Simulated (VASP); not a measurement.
# Ir3Rh (I4/mmm) in VASP: further runs

The runs below take Ir3Rh through single point, with r2SCAN.

Everything below comes from runs of VASP 6.6.1. Logs are shortened: lines on timing, memory, paths and dates and some standing lists are left out, and cuts for length are marked.

**1. The cell of the first run**

The structure is tetragonal, space group I4/mmm (No. 139). Conventional cell: a = 3.838 Å, b = 3.838 Å, c = 7.685 Å, α = 90.00°, β = 90.00°, γ = 90.00°. Ir (site symmetry -4m2) has 8 Ir at 2.71 to 2.72 Å and 4 Rh at 2.72 Å within 3.6 Å. Ir (site symmetry 4/mmm) has 4 Rh at 2.71 Å and 8 Ir at 2.72 Å within 3.6 Å. Rh (site symmetry 4/mmm) has 12 Ir at 2.71 to 2.72 Å within 3.6 Å.

**2. Single point, r2SCAN**

Input file POSCAR:

```
Ir3Rh
1.0
   -1.9190887000      1.9190887000      3.8427100700
    1.9190887000     -1.9190887000      3.8427100700
    1.9190887000      1.9190887000     -3.8427100700
Ir Rh
3 1
Direct
    0.7500000000      0.2500000000      0.5000000000
    0.2500000000      0.7500000000      0.5000000000
    0.5000000000      0.5000000000      0.0000000000
    0.0000000000      0.0000000000      0.0000000000
```

Input file INCAR.step1:

```
SYSTEM = Ir3Rh
PREC = Accurate
ENCUT = 520
ISMEAR = 0
SIGMA = 0.1
LREAL = .False.
LASPH = .True.
NELM = 80
NBANDS = 29
GGA = PE
ALGO = Normal
EDIFF = 1E-4
LWAVE = .True.
LCHARG = .False.
```

Input file INCAR.step2:

```
SYSTEM = Ir3Rh
PREC = Accurate
ENCUT = 520
EDIFF = 1E-7
ISMEAR = 0
SIGMA = 0.1
LREAL = .False.
LASPH = .True.
NELM = 80
ALGO = Normal
ISIF = 2
LWAVE = .False.
LCHARG = .True.
METAGGA = R2SCAN
LMIXTAU = .True.
LELF = .True.
LVHAR = .True.
NBANDS = 29
ISTART = 1
```

Input file KPOINTS:

```
Automatic mesh
0
Gamma
  6 6 6
  0 0 0
```

Potentials or basis: VASP PAW PBE potentials, release 64 (Ir, Rh_pv).

Launch:

```sh
cat potpaw_PBE.64/Ir/POTCAR potpaw_PBE.64/Rh_pv/POTCAR > POTCAR
cp INCAR.step1 INCAR
mpirun -np 1 vasp_std > vasp.out
cp INCAR.step2 INCAR
mpirun -np 1 vasp_std > vasp.out
```

OUTCAR:

```text
SYSTEM = Ir3Rh
   PREC = Accurate
   ENCUT = 520
   EDIFF = 1E-7
   ISMEAR = 0
   LREAL = .False.
   LASPH = .True.
   NELM = 80
   ISIF = 2
   METAGGA = R2SCAN
   ISTART = 1

 ion  position               nearest neighbor table
   1  0.750  0.250  0.500-   2 2.71   2 2.71   2 2.71   2 2.71   4 2.72   3 2.72   4 2.72   4 2.72
                             3 2.72   3 2.72   4 2.72   3 2.72
   2  0.250  0.750  0.500-   1 2.71   1 2.71   1 2.71   1 2.71   4 2.72   3 2.72   4 2.72   3 2.72
                             4 2.72   4 2.72   3 2.72   3 2.72
   3  0.500  0.500  0.000-   4 2.71   4 2.71   4 2.71   4 2.71   2 2.72   1 2.72   2 2.72   1 2.72
                             2 2.72   2 2.72   1 2.72   1 2.72
   4  0.000  0.000  0.000-   3 2.71   3 2.71   3 2.71   3 2.71   2 2.72   1 2.72   2 2.72   2 2.72
                             1 2.72   1 2.72   2 2.72   1 2.72

  LATTYP: Found a body centered tetragonal cell.
 ALAT       =     3.8381774000
 C/A-ratio  =     2.0023618867

  Lattice vectors:

 A1 = (  -1.9190887000,   1.9190887000,   3.8427100700)
 A2 = (   1.9190887000,  -1.9190887000,   3.8427100700)
 A3 = (   1.9190887000,   1.9190887000,  -3.8427100700)

Analysis of symmetry for initial positions (statically):
=====================================================================
 Subroutine PRICEL returns:
 Original cell was already a primitive cell.

 Routine SETGRP: Setting up the symmetry group for a
 body centered tetragonal supercell.

 Subroutine GETGRP returns: Found 16 space group operations
 (whereof 16 operations were pure point group operations)
 out of a pool of 16 trial point group operations.

The static configuration has the point symmetry D_4h.

Analysis of symmetry for dynamics (positions and initial velocities):
=====================================================================
 Subroutine PRICEL returns:
 Original cell was already a primitive cell.

 Routine SETGRP: Setting up the symmetry group for a
 body centered tetragonal supercell.

 Subroutine GETGRP returns: Found 16 space group operations
 (whereof 16 operations were pure point group operations)
 out of a pool of 16 trial point group operations.

The dynamic configuration has the point symmetry D_4h.

 Subroutine INISYM returns: Found 16 space group operations
 (whereof 16 operations are pure point group operations),
 and found     1 'primitive' translations
[... 90 lines left out ...]
   PREC   = accura    normal or accurate (medium, high low for compatibility)
   ISTART =      1    job   : 0-new  1-cont  2-samecut
   ICHARG =      0    charge: 1-file 2-atom 10-const
   ISPIN  =      1    spin polarized calculation?
   LNONCOLLINEAR =      F non collinear calculations
   LSORBIT =      F    spin-orbit coupling
   LASPH  =      T    aspherical Exc in radial PAW
   ENCUT  =  520.0 eV  38.22 Ry    6.18 a.u.   8.75  8.75  8.75*2*pi/ulx,y,z
   NELM   =     80;   NELMIN=  2; NELMDL=  0     # of ELM steps
   EDIFF  = 0.1E-06   stopping-criterion for ELM
   LREAL  =      F    real-space projection
   EDIFFG = 0.1E-05   stopping-criterion for IOM
   NSW    =      0    number of steps for IOM
   IBRION =     -1    ionic relax: 0-MD 1-quasi-New 2-CG
   NFREE  =      0    steps in history (QN), initial steepest desc. (CG)
   ISIF   =      2    stress and relaxation
   ISYM   =      2    0-nonsym 1-usesym 2-fastsym
   POTIM  = 0.5000    time-step for ionic-motion
   TEBEG  =    0.0;   TEEND  =   0.0 temperature during run
   PSTRESS=    0.0 pullay stress
   NELECT =      42.0000    total number of electrons
   NUPDOWN=      -1.0000    fix difference up-down
   EMIN   =  10.00;   EMAX   =-10.00  energy-range for DOS
   EFERMI =   0.00;   METHOD = LEGACY
   ISMEAR =     0;   SIGMA  =   0.10  broadening in eV -4-tet -1-fermi 0-gaus
   EFERMI_NEDOS =   21; number of points for ismear=-14 and -15
   IALGO  =     38    algorithm
   IMIX   =      4    mixing-type and parameters
     AMIX     =   0.40;   BMIX     =  1.00
     AMIX_MAG =   1.60;   BMIX_MAG =  1.00
  volume/ion in A,a.u.               =      14.15        95.50
  Fermi-wavevector in a.u.,A,eV,Ry     =   1.482047  2.800663 29.884704  2.196464
  Thomas-Fermi vector in A             =   2.595882
   LORBIT       =      0    0 simple, 1 ext, 2 COOP (PROOUT), +10 PAW based schemes
   METAGGA = R2SCAN    functional components
   LHFCALC =     F    Hartree Fock is set to
   AEXX    =    0.0000 exact exchange contribution
   IVDW    =     0    specifies the selected vdW correction
   LEPSILON=     F    determine dielectric tensor
   LRPA    =     F    only Hartree local field effects (RPA)
 non-spin polarized calculation
 Gauss-broadening in eV      SIGMA  =   0.10
  energy-cutoff  :      520.00
  volume of cell :       56.61
 maximum number of plane-waves:      1542
   NGX = 17   NGY = 17   NGZ = 17

 number of electron      42.0000000 magnetization

 Free energy of the ion-electron system (eV)
  ---------------------------------------------------
  ext. energy  EPLUGINS =         0.00000000
  ---------------------------------------------------
  free energy    TOTEN  =      -181.34130247 eV

  energy without entropy =     -181.32222998  energy(sigma->0) =     -181.33176623

 E-fermi :  10.4013     XC(G=0): -15.2538

 val. band max:       10.4005712959   @ k =  -0.1667  -0.3333   0.1667
 cond. band min:      10.4067529572   @ k =   0.3333  -0.0000   0.0000
 fundamental gap:      0.0061816613
 Fermi energy:        10.4013369449

 k-point     1 :       0.0000    0.0000    0.0000
  band No.  band energies     occupation
      1     -38.0306      2.00000
      2     -38.0194      2.00000
      3     -38.0194      2.00000
      4      -0.2992      2.00000
      5       2.7226      2.00000
      6       3.2280      2.00000
[... 757 lines left out ...]
     28      18.7461      0.00000
     29      21.7752      0.00000

 [... further k-points ...]
[... 5 lines left out ...]
  --------------------------------------------------------------------------------------
  -------------------------------------------------------------------------------------
  Total       -0.0027437     -0.0027437     -0.2782265      0.0000000      0.0000000      0.0000000
  in kB       -0.0776545     -0.0776545     -7.8744716      0.0000000      0.0000000      0.0000000
  external PRESSURE =      -2.6765935 kB  Pullay stress =       0.0000000 kB

 VOLUME and BASIS-vectors are now :
 -----------------------------------------------------------------------------
  energy-cutoff  :      520.00
  volume of cell :       56.61
      direct lattice vectors                 reciprocal lattice vectors
    -1.919088700  1.919088700  3.842710070     0.000000000  0.260540328  0.130116504
     1.919088700 -1.919088700  3.842710070     0.260540328  0.000000000  0.130116504
     1.919088700  1.919088700 -3.842710070     0.260540328  0.260540328  0.000000000

 POSITION                                       TOTAL-FORCE (eV/Angst)
 -----------------------------------------------------------------------------------
     -0.00000      1.91909      1.92136        -0.000000     -0.000000     -0.000000
      1.91909     -0.00000      1.92136         0.000000      0.000000     -0.000000
      0.00000      0.00000      3.84271        -0.000000     -0.000000      0.000000
      0.00000      0.00000      0.00000        -0.000000     -0.000000      0.000000
 -----------------------------------------------------------------------------------
    total drift:                               -0.000000      0.000000      0.000000

  FREE ENERGIE OF THE ION-ELECTRON SYSTEM (eV)
  ---------------------------------------------------
  free  energy   TOTEN  =      -181.3413024744 eV

  energy  without entropy=     -181.3222299811  energy(sigma->0) =     -181.33176623
```

OSZICAR.step1:

```text
N       E                     dE             d eps       ncg     rms          rms(c)
DAV:   1     0.449382163297E+03    0.44938E+03   -0.21533E+04  1892   0.151E+03
DAV:   2    -0.153094688280E+02   -0.46469E+03   -0.44692E+03  1745   0.462E+02
DAV:   3    -0.356257643564E+02   -0.20316E+02   -0.18890E+02  1976   0.105E+02
DAV:   4    -0.361411812663E+02   -0.51542E+00   -0.51347E+00  1949   0.161E+01
DAV:   5    -0.361566196156E+02   -0.15438E-01   -0.15435E-01  2101   0.271E+00    0.272E+01
DAV:   6    -0.342859816146E+02    0.18706E+01   -0.40951E+00  2022   0.196E+01    0.112E+01
DAV:   7    -0.347584307986E+02   -0.47245E+00   -0.62797E+00  2117   0.213E+01    0.918E+00
DAV:   8    -0.339125723387E+02    0.84586E+00   -0.22594E+00  2246   0.166E+01    0.204E+00
DAV:   9    -0.339088154888E+02    0.37568E-02   -0.15807E-01  2011   0.341E+00    0.118E+00
DAV:  10    -0.339007124616E+02    0.81030E-02   -0.21068E-02  2255   0.181E+00    0.487E-01
DAV:  11    -0.338995428756E+02    0.11696E-02   -0.62804E-03  1968   0.809E-01    0.131E-01
DAV:  12    -0.338994595141E+02    0.83361E-04   -0.26944E-04  1128   0.180E-01
   1 F= -.33899460E+02 E0= -.33889917E+02  d E =-.190853E-01
```

Wall time 3.9 min (1 thread of AMD EPYC 9R45 (Zen 5), shared host); peak memory 0.21 GiB.

Results:

```yaml
Free_energy: -181.3413 eV
Pressure: -0.3 GPa
Band_gap_on_the_k_mesh: zero (band 21 reaches 11.50 eV, above the bottom of band 22 at 9.51 eV)
```

Caveat: the k points lie up to 0.39 Å⁻¹ apart; the PAW data sets were made with another functional, which shifts forces and pressure a little; spin-orbit coupling is left out, which moves the levels of the heavy elements.

**3. Single point, r2SCAN**

This run uses another cell than the first one, of 14.06 Å³/atom, 0.994 times its volume.

Input file POSCAR:

```
Ir3Rh
1.0
   -1.9150103222      1.9150103222      3.8352444528
    1.9150103222     -1.9150103222      3.8352444528
    1.9150103222      1.9150103222     -3.8352444528
Ir Rh
3 1
Direct
    0.7500000000      0.2500000000      0.5000000000
    0.2500000000      0.7500000000      0.5000000000
    0.5000000000      0.5000000000      0.0000000000
    0.0000000000      0.0000000000      0.0000000000
```

Input file INCAR.step1:

```
SYSTEM = Ir3Rh
PREC = Accurate ; ENCUT = 520
ISMEAR = 0 ; SIGMA = 0.1
LREAL = .FALSE. ; LASPH = .TRUE.
NELM = 60 ; NBANDS = 29
GGA = PE ; ALGO = Normal
EDIFF = 1E-4 ; LWAVE = .TRUE.
LCHARG = .FALSE.
```

Input file INCAR.step2:

```
SYSTEM = Ir3Rh
PREC = Accurate ; ENCUT = 520
EDIFF = 1E-6 ; ISMEAR = 0
SIGMA = 0.1 ; LREAL = .FALSE.
LASPH = .TRUE. ; NELM = 60
ALGO = Normal ; ISIF = 2
LWAVE = .FALSE. ; LCHARG = .TRUE.
METAGGA = R2SCAN ; LMIXTAU = .TRUE.
LELF = .TRUE. ; LVHAR = .TRUE.
NBANDS = 29 ; ISTART = 1
```

Input file KPOINTS:

```
Automatic mesh
0
G
  16 16 16
  0 0 0
```

Potentials or basis: VASP PAW PBE potentials, release 64 (Ir, Rh_pv).

Launch:

```sh
cat potpaw_PBE.64/Ir/POTCAR potpaw_PBE.64/Rh_pv/POTCAR > POTCAR
cp INCAR.step1 INCAR
mpirun -np 1 vasp_std > vasp.out
cp INCAR.step2 INCAR
mpirun -np 1 vasp_std > vasp.out
```

OUTCAR:

```text
SYSTEM = Ir3Rh
   PREC = Accurate
   ENCUT = 520
   EDIFF = 1E-6
   ISMEAR = 0
   LREAL = .FALSE.
   LASPH = .TRUE.
   NELM = 60
   ISIF = 2
   METAGGA = R2SCAN
   ISTART = 1

 ion  position               nearest neighbor table
   1  0.750  0.250  0.500-   2 2.71   2 2.71   2 2.71   2 2.71   4 2.71   3 2.71   4 2.71   4 2.71
                             3 2.71   3 2.71   4 2.71   3 2.71
   2  0.250  0.750  0.500-   1 2.71   1 2.71   1 2.71   1 2.71   4 2.71   3 2.71   4 2.71   3 2.71
                             4 2.71   4 2.71   3 2.71   3 2.71
   3  0.500  0.500  0.000-   4 2.71   4 2.71   4 2.71   4 2.71   2 2.71   1 2.71   2 2.71   1 2.71
                             2 2.71   2 2.71   1 2.71   1 2.71
   4  0.000  0.000  0.000-   3 2.71   3 2.71   3 2.71   3 2.71   2 2.71   1 2.71   2 2.71   2 2.71
                             1 2.71   1 2.71   2 2.71   1 2.71

  LATTYP: Found a body centered tetragonal cell.
 ALAT       =     3.8300206444
 C/A-ratio  =     2.0027278226

  Lattice vectors:

[... 173 lines left out ...]

 Free energy of the ion-electron system (eV)
  ---------------------------------------------------
  ext. energy  EPLUGINS =         0.00000000
  ---------------------------------------------------
  free energy    TOTEN  =      -181.32455660 eV

  energy without entropy =     -181.30630161  energy(sigma->0) =     -181.31542910

 E-fermi :  10.4889     XC(G=0): -15.2952

 val. band max:       10.4885336616   @ k =  -0.4375  -0.4375   0.1250
 cond. band min:      10.4938630686   @ k =   0.4375   0.0000  -0.0000
 fundamental gap:      0.0053294070
 Fermi energy:        10.4888917928

 k-point     1 :       0.0000    0.0000    0.0000
  band No.  band energies     occupation
      1     -37.9183      2.00000
      2     -37.9183      2.00000
      3     -37.9138      2.00000
      4      -0.2530      2.00000
      5       2.7637      2.00000
      6       3.2687      2.00000
[... 757 lines left out ...]
     28      19.4183      0.00000
     29      19.9467      0.00000

 [... further k-points ...]
[... 5 lines left out ...]
  --------------------------------------------------------------------------------------
  -------------------------------------------------------------------------------------
  Total        0.7545760      0.7545760      0.7493653      0.0000000      0.0000000      0.0000000
  in kB       21.4891033     21.4891033     21.3407105      0.0000000      0.0000000      0.0000000
  external PRESSURE =      21.4396390 kB  Pullay stress =       0.0000000 kB

 VOLUME and BASIS-vectors are now :
 -----------------------------------------------------------------------------
  energy-cutoff  :      520.00
  volume of cell :       56.26
      direct lattice vectors                 reciprocal lattice vectors
    -1.915010322  1.915010322  3.835244453     0.000000000  0.261095198  0.130369786
     1.915010322 -1.915010322  3.835244453     0.261095198  0.000000000  0.130369786
     1.915010322  1.915010322 -3.835244453     0.261095198  0.261095198  0.000000000

 POSITION                                       TOTAL-FORCE (eV/Angst)
 -----------------------------------------------------------------------------------
     -0.00000      1.91501      1.91762        -0.000000      0.000000     -0.000000
      1.91501     -0.00000      1.91762         0.000000     -0.000000      0.000000
      0.00000      0.00000      3.83524        -0.000000      0.000000     -0.000000
      0.00000      0.00000      0.00000        -0.000000      0.000000     -0.000000
 -----------------------------------------------------------------------------------
    total drift:                               -0.000000      0.000000      0.000000

  FREE ENERGIE OF THE ION-ELECTRON SYSTEM (eV)
  ---------------------------------------------------
  free  energy   TOTEN  =      -181.3245566009 eV

  energy  without entropy=     -181.3063016082  energy(sigma->0) =     -181.31542910
```

It took 15 min on 1 thread of Intel Xeon 6975P-C (Granite Rapids), shared host; peak memory 0.6 GiB.

Results:

- Free energy: -181.3246 eV
- Pressure: 2.1 GPa
- Band gap on the k mesh: zero (band 21 reaches 11.63 eV, above the bottom of band 22 at 9.25 eV)

Levels at points of the mesh, in eV from the Fermi level:
```tsv
k point	band 17	band 18	band 19	band 20	band 21	band 22	band 23	band 24	band 25	band 26
(0.00, 0.00, 0.00)	-1.63	-1.21	-1.20	0.79	1.15	1.44	1.44	1.79	2.22	9.10
(0.50, 0.00, 0.00)	-1.77	-1.70	-1.69	-1.69	-1.58	0.06	0.48	0.59	1.04	5.59
(0.50, 0.50, 0.00)	-2.36	-1.40	-1.14	-0.35	-0.18	0.69	0.78	0.95	1.04	2.78
(0.50, 0.50, 0.50)	-1.66	-0.49	-0.08	0.63	0.96	1.13	1.46	1.46	1.79	2.25
```

Caveat: the PAW data sets were made with another functional, which shifts forces and pressure a little; spin-orbit coupling is left out, which moves the levels of the heavy elements.
